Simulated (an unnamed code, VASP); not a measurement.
# ZnSiAs2: VASP beside the unnamed code, part 2 of 2

Wanted: the spread between two codes on one cell, functional and k mesh. The cell is taken from a series of runs on this material, whose earlier steps may have relaxed, scaled, displaced or heated it; both programs get it as it stands.

VASP 6.6.1 and the unnamed code.

So far: Starting point; the unnamed code: relaxation of cell and atoms, BLYP with D3(BJ).

## Step 3: VASP: relaxation of cell and atoms, BLYP with D3(BJ)

Level of this step: BLYP with D3(BJ); plane waves and PAW (Zn, Si, As) (VASP).

The same cell, functional (in two slightly different forms), mesh and smearing now go to VASP, with its own data sets.

Lines of VASP's logs that name or quote its potential files are left out.

The input, INCAR:

```
SYSTEM = ZnSiAs2
PREC = Accurate
ENCUT = 500
EDIFF = 1E-07
NELM = 120
ISMEAR = 0
SIGMA = 0.02
LREAL = .FALSE.
ALGO = Normal
GGA = B5
ALDAX = 1
AGGAX = 1
AGGAC = 1
ALDAC = 0
IVDW = 12
VDW_S6 = 1
VDW_S8 = 2.6996
VDW_A1 = 0.4298
VDW_A2 = 4.2359
NBANDS = 34
LORBIT = 11
LWAVE = .FALSE.
LCHARG = .FALSE.
ISIF = 3
IBRION = 2
NSW = 80
EDIFFG = -0.005
LASPH = .TRUE.
GGA_COMPAT = .FALSE.
NELMIN = 4
EFERMI = MIDGAP
KPAR = 2
```

The input, POSCAR:

```
ZnSiAs2
1.0
   -2.8034810000      2.8034810000      5.4693400000
    2.8034810000     -2.8034810000      5.4693400000
    2.8034810000      2.8034810000     -5.4693400000
Zn Si As
2 2 4
Direct
    0.0000000000      0.0000000000      0.0000000000
    0.7500000000      0.2500000000      0.5000000000
    0.5000000000      0.5000000000      0.0000000000
    0.2500000000      0.7500000000      0.5000000000
    0.8750000892      0.8622083135      0.4872084027
    0.1377916865      0.6250000892      0.0127917757
    0.6122083135      0.1250000892      0.9872084027
    0.3750000892      0.3877916865      0.5127917757
```

The input, KPOINTS:

```
Automatic mesh
0
Gamma
6 6 6
0 0 0
```

Potentials, in the order of the species: Zn, Si and As (PBE family, release 64).

On the command line:

```bash
$ mpirun -np 2 vasp_std
```

Numbers of over 12 decimals in the logs are rounded to 6 here.

What it wrote:

```text
[banner, memory and clock lines left out]
running    2 mpi-ranks, on    1 nodes
 distrk:  each k-point on    1 cores,    2 groups
 distr:  one band on    1 cores,    1 groups

 POSCAR found type information on POSCAR ZnSiAs
 POSCAR found :  3 types and       8 ions
|                                                                             |
|               ----> ADVICE to this user running VASP <----                  |
|                                                                             |
|     You enforced a specific xc type in the INCAR file but a different       |
|     [... a line on the potential file left out ...]
|     I HOPE YOU KNOW WHAT YOU ARE DOING!                                     |
|                                                                             |

 LDA part: xc-table for (Slater(with rela. corr.)+VWN5), standard interpolation
 POSCAR, INCAR and KPOINTS ok, starting setup
 FFT: planning ... GRIDC
 FFT: planning ... GRID_SOFT
 FFT: planning ... GRID
 WAVECAR not read
 entering main loop
       N       E                     dE             d eps       ncg     rms          rms(c)
DAV:   1     0.325552560992E+03    0.32555E+03   -0.21929E+04  2040   0.148E+03
DAV:   2     0.483660093328E+01   -0.32072E+03   -0.30926E+03  2170   0.323E+02
DAV:   3    -0.280195722624E+02   -0.32856E+02   -0.32503E+02  2438   0.107E+02
DAV:   4    -0.289233221156E+02   -0.90375E+00   -0.90019E+00  2484   0.174E+01
DAV:   5    -0.289354799591E+02   -0.12158E-01   -0.12146E-01  2472   0.202E+00    0.779E+00
DAV:   6    -0.280303960211E+02    0.90508E+00   -0.26171E+00  2676   0.352E+01    0.542E+00
DAV:   7    -0.279599469371E+02    0.70449E-01   -0.14961E+00  2240   0.719E+00    0.209E+00
DAV:   8    -0.279602013490E+02   -0.25441E-03   -0.34402E-02  2550   0.104E+00    0.698E-01
DAV:   9    -0.279605930816E+02   -0.39173E-03   -0.10848E-02  2736   0.103E+00    0.128E-01
DAV:  10    -0.279605555168E+02    0.37565E-04   -0.15001E-03  2776   0.544E-01    0.743E-02
DAV:  11    -0.279606610451E+02   -0.10553E-03   -0.33998E-04  2246   0.171E-01    0.322E-02
DAV:  12    -0.279606755868E+02   -0.14542E-04   -0.49826E-05  2392   0.975E-02    0.874E-03
DAV:  13    -0.279606766795E+02   -0.10927E-05   -0.93441E-06  2290   0.252E-02    0.441E-03
DAV:  14    -0.279606772302E+02   -0.55072E-06   -0.14875E-06  2886   0.124E-02    0.660E-04
DAV:  15    -0.279606771483E+02    0.81875E-07   -0.41787E-07  1898   0.380E-03
   1 F= -.34238587E+02 E0= -.34238587E+02  d E =-.342386E+02
[...]
2 F= -.34239507E+02 E0= -.34239507E+02  d E =-.919478E-03
[...]
3 F= -.34239570E+02 E0= -.34239570E+02  d E =-.982513E-03
 curvature:  -0.68 expect dE=-0.221E-03 dE for cont linesearch -0.895E-07
 trial: gam= 0.23225 g(F)=  0.875E-04 g(S)=  0.239E-03 ort =-0.139E-04 (trialstep = 0.107E+01)
 search vector abs. value=  0.399E-03
 bond charge predicted
       N       E                     dE             d eps       ncg     rms          rms(c)
DAV:   1    -0.279468026022E+02   -0.11843E-01   -0.20306E-02  2574   0.170E+00    0.215E-01
DAV:   2    -0.279461156747E+02    0.68693E-03   -0.43805E-03  2642   0.123E+00    0.732E-02
DAV:   3    -0.279460396521E+02    0.76023E-04   -0.25234E-04  2356   0.112E-01    0.386E-02
DAV:   4    -0.279460017003E+02    0.37952E-04   -0.53022E-05  2204   0.357E-02    0.758E-03
DAV:   5    -0.279460006819E+02    0.10183E-05   -0.33732E-06  2832   0.277E-02    0.492E-03
DAV:   6    -0.279460003645E+02    0.31744E-06   -0.21404E-06  3002   0.981E-03    0.115E-03
DAV:   7    -0.279460003939E+02   -0.29363E-07   -0.38289E-07  1630   0.581E-03
   4 F= -.34239724E+02 E0= -.34239724E+02  d E =-.153852E-03
 trial-energy change:   -0.000154  1 .order   -0.000154   -0.000347    0.000040
 step:   0.9631(harm=  0.9631)  dis= 0.00177  next Energy=   -34.239726 (dE=-0.156E-03)
 reached required accuracy - stopping structural energy minimisation
```

OUTCAR, selected parts (step 3):

```text
ion  position               nearest neighbor table
   1  0.000  0.000  0.000-   6 2.45   5 2.45   8 2.45   7 2.45
   2  0.750  0.250  0.500-   8 2.45   7 2.45   6 2.45   5 2.45
   3  0.500  0.500  0.000-   7 2.37   8 2.37   5 2.37   6 2.37
   4  0.250  0.750  0.500-   5 2.37   6 2.37   7 2.37   8 2.37
   5  0.875  0.862  0.487-   4 2.37   3 2.37   1 2.45   2 2.45
   6  0.138  0.625  0.013-   4 2.37   3 2.37   1 2.45   2 2.45
   7  0.612  0.125  0.987-   3 2.37   4 2.37   2 2.45   1 2.45
   8  0.375  0.388  0.513-   3 2.37   4 2.37   2 2.45   1 2.45

  LATTYP: Found a body centered tetragonal cell.
 ALAT       =     5.6069620000
 C/A-ratio  =     1.9509103147

 Subroutine GETGRP returns: Found  8 space group operations
 (whereof  4 operations were pure point group operations)

The static configuration has the point symmetry S_4 .
 The point group associated with its full space group is D_2d.

 Found     30 irreducible k-points:

   k-points           NKPTS =     30   k-points in BZ     NKDIM =     30   number of bands    NBANDS=     34

   dimension x,y,z NGX =    50 NGY =   50 NGZ =   50
   dimension x,y,z NGXF=   100 NGYF=  100 NGZF=  100

   ENCUT  =  500.0 eV  36.75 Ry    6.06 a.u.  12.32 12.32 12.32*2*pi/ulx,y,z

   NELECT =      52.0000    total number of electrons

 k-points in reciprocal lattice and weights: Automatic mesh
   0.00000000  0.00000000  0.00000000       0.005
   0.16666667 -0.00000000  0.00000000       0.037
   0.33333333 -0.00000000  0.00000000       0.037
   0.50000000 -0.00000000  0.00000000       0.019
   0.16666667  0.16666667  0.00000000       0.037
   0.33333333  0.16666667  0.00000000       0.074
   0.50000000  0.16666667  0.00000000       0.074
  -0.33333333  0.16666667 -0.00000000       0.074
  -0.16666667  0.16666667  0.00000000       0.019
[...]
-0.33333333 -0.33333333  0.33333333       0.009
   0.50000000  0.50000000  0.50000000       0.005

 Edisp (eV)   -6.30461

 average (electrostatic) potential at core
       1 -35.1473       2 -35.1473       3 -86.0744       4 -86.0744       5 -50.2619
       6 -50.2619       7 -50.2619       8 -50.2619

 E-fermi :   4.8024

 k-point     1 :       0.0000    0.0000    0.0000
  band No.  band energies     occupation
    ...
     22       1.8754      2.00000
     23       1.8754      2.00000
     24       4.1280      2.00000
     25       4.1280      2.00000
     26       4.2652      2.00000
     27       5.3396      0.00000
     28       5.5791      0.00000
     29       6.0617      0.00000
     30       7.2718      0.00000
     31       7.2718      0.00000
    ...

 k-point     2 :       0.1667   -0.0000    0.0000
  band No.  band energies     occupation
    ...
     22       1.8344      2.00000
     23       1.9817      2.00000
     24       2.9285      2.00000
     25       3.7558      2.00000
     26       4.0676      2.00000
     27       6.0706      0.00000
     28       6.2281      0.00000
     29       6.6171      0.00000
     30       7.0971      0.00000
     31       7.3166      0.00000
    ...

 k-point     3 :       0.3333   -0.0000    0.0000
  band No.  band energies     occupation
    ...
     22       1.4007      2.00000
     23       1.9445      2.00000
     24       2.5319      2.00000
     25       3.0853      2.00000
     26       3.7064      2.00000
     27       6.4106      0.00000
     28       6.7164      0.00000
     29       7.0156      0.00000
     30       7.4200      0.00000
     31       7.7962      0.00000
    ...

 Edisp (eV)   -6.29372

  Total      -0.01427    -0.01427     0.01164     0.00000     0.00000     0.00000
  in kB      -0.13330    -0.13330     0.10869     0.00000     0.00000     0.00000
  external pressure =       -0.05 kB  Pullay stress =        0.00 kB

  energy-cutoff  :      500.00
  volume of cell :      171.57
      direct lattice vectors                 reciprocal lattice vectors
    -2.802338762  2.802338762  5.461782048     0.000000000  0.178422397  0.091545213
     2.802338762 -2.802338762  5.461782048     0.178422397  0.000000000  0.091545213
     2.802338762  2.802338762 -5.461782048     0.178422397  0.178422397  0.000000000

 POSITION                                       TOTAL-FORCE (eV/Angst)
 -----------------------------------------------------------------------------------
      2.80234     -2.80234      5.46178        -0.000000      0.000000      0.000000
      0.00000      2.80234      2.73089        -0.000000      0.000000      0.000000
      0.00000      0.00000      5.46178        -0.000000      0.000000     -0.000000
      2.80234      0.00000      2.73089        -0.000000      0.000000      0.000000
      1.33624      1.40117      6.82723        -0.003540      0.000000      0.000000
      1.40117     -1.33624      4.09634        -0.000000      0.003540     -0.000000
      1.40117      4.13858     -1.36545         0.000000     -0.003540      0.000000
      1.46609      1.40117      1.36545         0.003540     -0.000000     -0.000000
 -----------------------------------------------------------------------------------
    total drift:                               -0.000181     -0.000181     -0.000001

  FREE ENERGIE OF THE ION-ELECTRON SYSTEM (eV)
  ---------------------------------------------------
  free  energy   TOTEN  =       -34.2397237145 eV

  energy  without entropy=      -34.2397237145  energy(sigma->0) =      -34.23972371

 reached required accuracy - stopping structural energy minimisation

 total charge
# of ion       s       p       d       tot
------------------------------------------
    1        0.595   0.513   9.762  10.871
    2        0.595   0.513   9.762  10.871
    3        0.760   0.848   0.000   1.608
    4        0.760   0.848   0.000   1.608
    5        1.222   1.621   0.040   2.882
    6        1.222   1.621   0.040   2.882
    7        1.222   1.621   0.040   2.882
    8        1.222   1.621   0.040   2.882
--------------------------------------------------
tot          7.598   9.206  19.683  36.487

[... 3 further parts left out ...]
```

CONTCAR:

```
ZnSiAs2
   1.00000000000000
    -2.8023387623457139    2.8023387623457139    5.4617820484419699
     2.8023387623457139   -2.8023387623457139    5.4617820484419699
     2.8023387623457139    2.8023387623457139   -5.4617820484419699
  Zn              Si              As
     2     2     4
Direct
     0.0000000000000000    1.0000000000000000    0.0000000000000000
     0.7500000000000000    0.2500000000000000    0.5000000000000000
     0.5000000000000000    0.5000000000000000    0.0000000000000000
     0.2500000000000000    0.7500000000000000    0.5000000000000000
     0.8750000892000003    0.8634158806293262    0.4884159698293264
     0.1365841193706738    0.6250000892000003    0.0115842085706741
     0.6134158806293262    0.1250000892000003    0.9884159698293264
     0.3750000892000003    0.3865841193706738    0.5115842085706741
```

The run keeps the 8 symmetry operations of its start, so it cannot find a distortion of lower symmetry.

## Step 4: Differences

Known differences besides the potentials themselves: the data sets hold 92 valence electrons in the unnamed code (on its default PAW (the set named soft_2) files) and 52 in VASP; the cutoff is 420 eV in the unnamed code and 500 eV in VASP; the unnamed code makes its cores anew for this functional, VASP keeps those of its PBE data sets; VASP's log shows a relativistic correction to its local exchange, the unnamed code's none; the unnamed code adds a Pulay correction to the stress that steers its cell, VASP none. Total energies have different zeros and are not compared.

Both answers:

```csv
quantity,unnamed code,VASP,difference
volume (Å³),170.39,171.57,-0.69 %
"edge a after relaxation, in the typed setting (Å)",6.733,6.748,-0.22 %
```

## Step 5: Summary of results

```
difference in volume (relaxation of cell and atoms, BLYP with D3(BJ)) : -0.69 %
```

What this shows: The difference in volume is -0.69 % (relaxation of cell and atoms, BLYP with D3(BJ)), within the 1.2 % picked in this series as the mark of a large difference, as far as the stopping tolerances let one tell. The data sets hold unlike numbers of valence electrons (92 in the unnamed code and 52 in VASP), so part of the differences may come from the potentials. How closely two codes agree says nothing of how well the functional describes the real material.

[Lines on the potential files, build, host, timing and source positions are cut from VASP's logs without a mark.]

[Logs are printed without paths, hosts, clocks, repeated set-up lines and the standing remarks that a program may print on its own settings, such as how far it seeks lower states.]

[Hosts, paths, dates, database ids (printed as entryN), source tags and the programs' standing remarks are cut or masked in the printed files.]

[VASP runs that did not converge can be left out without a line of their own.]
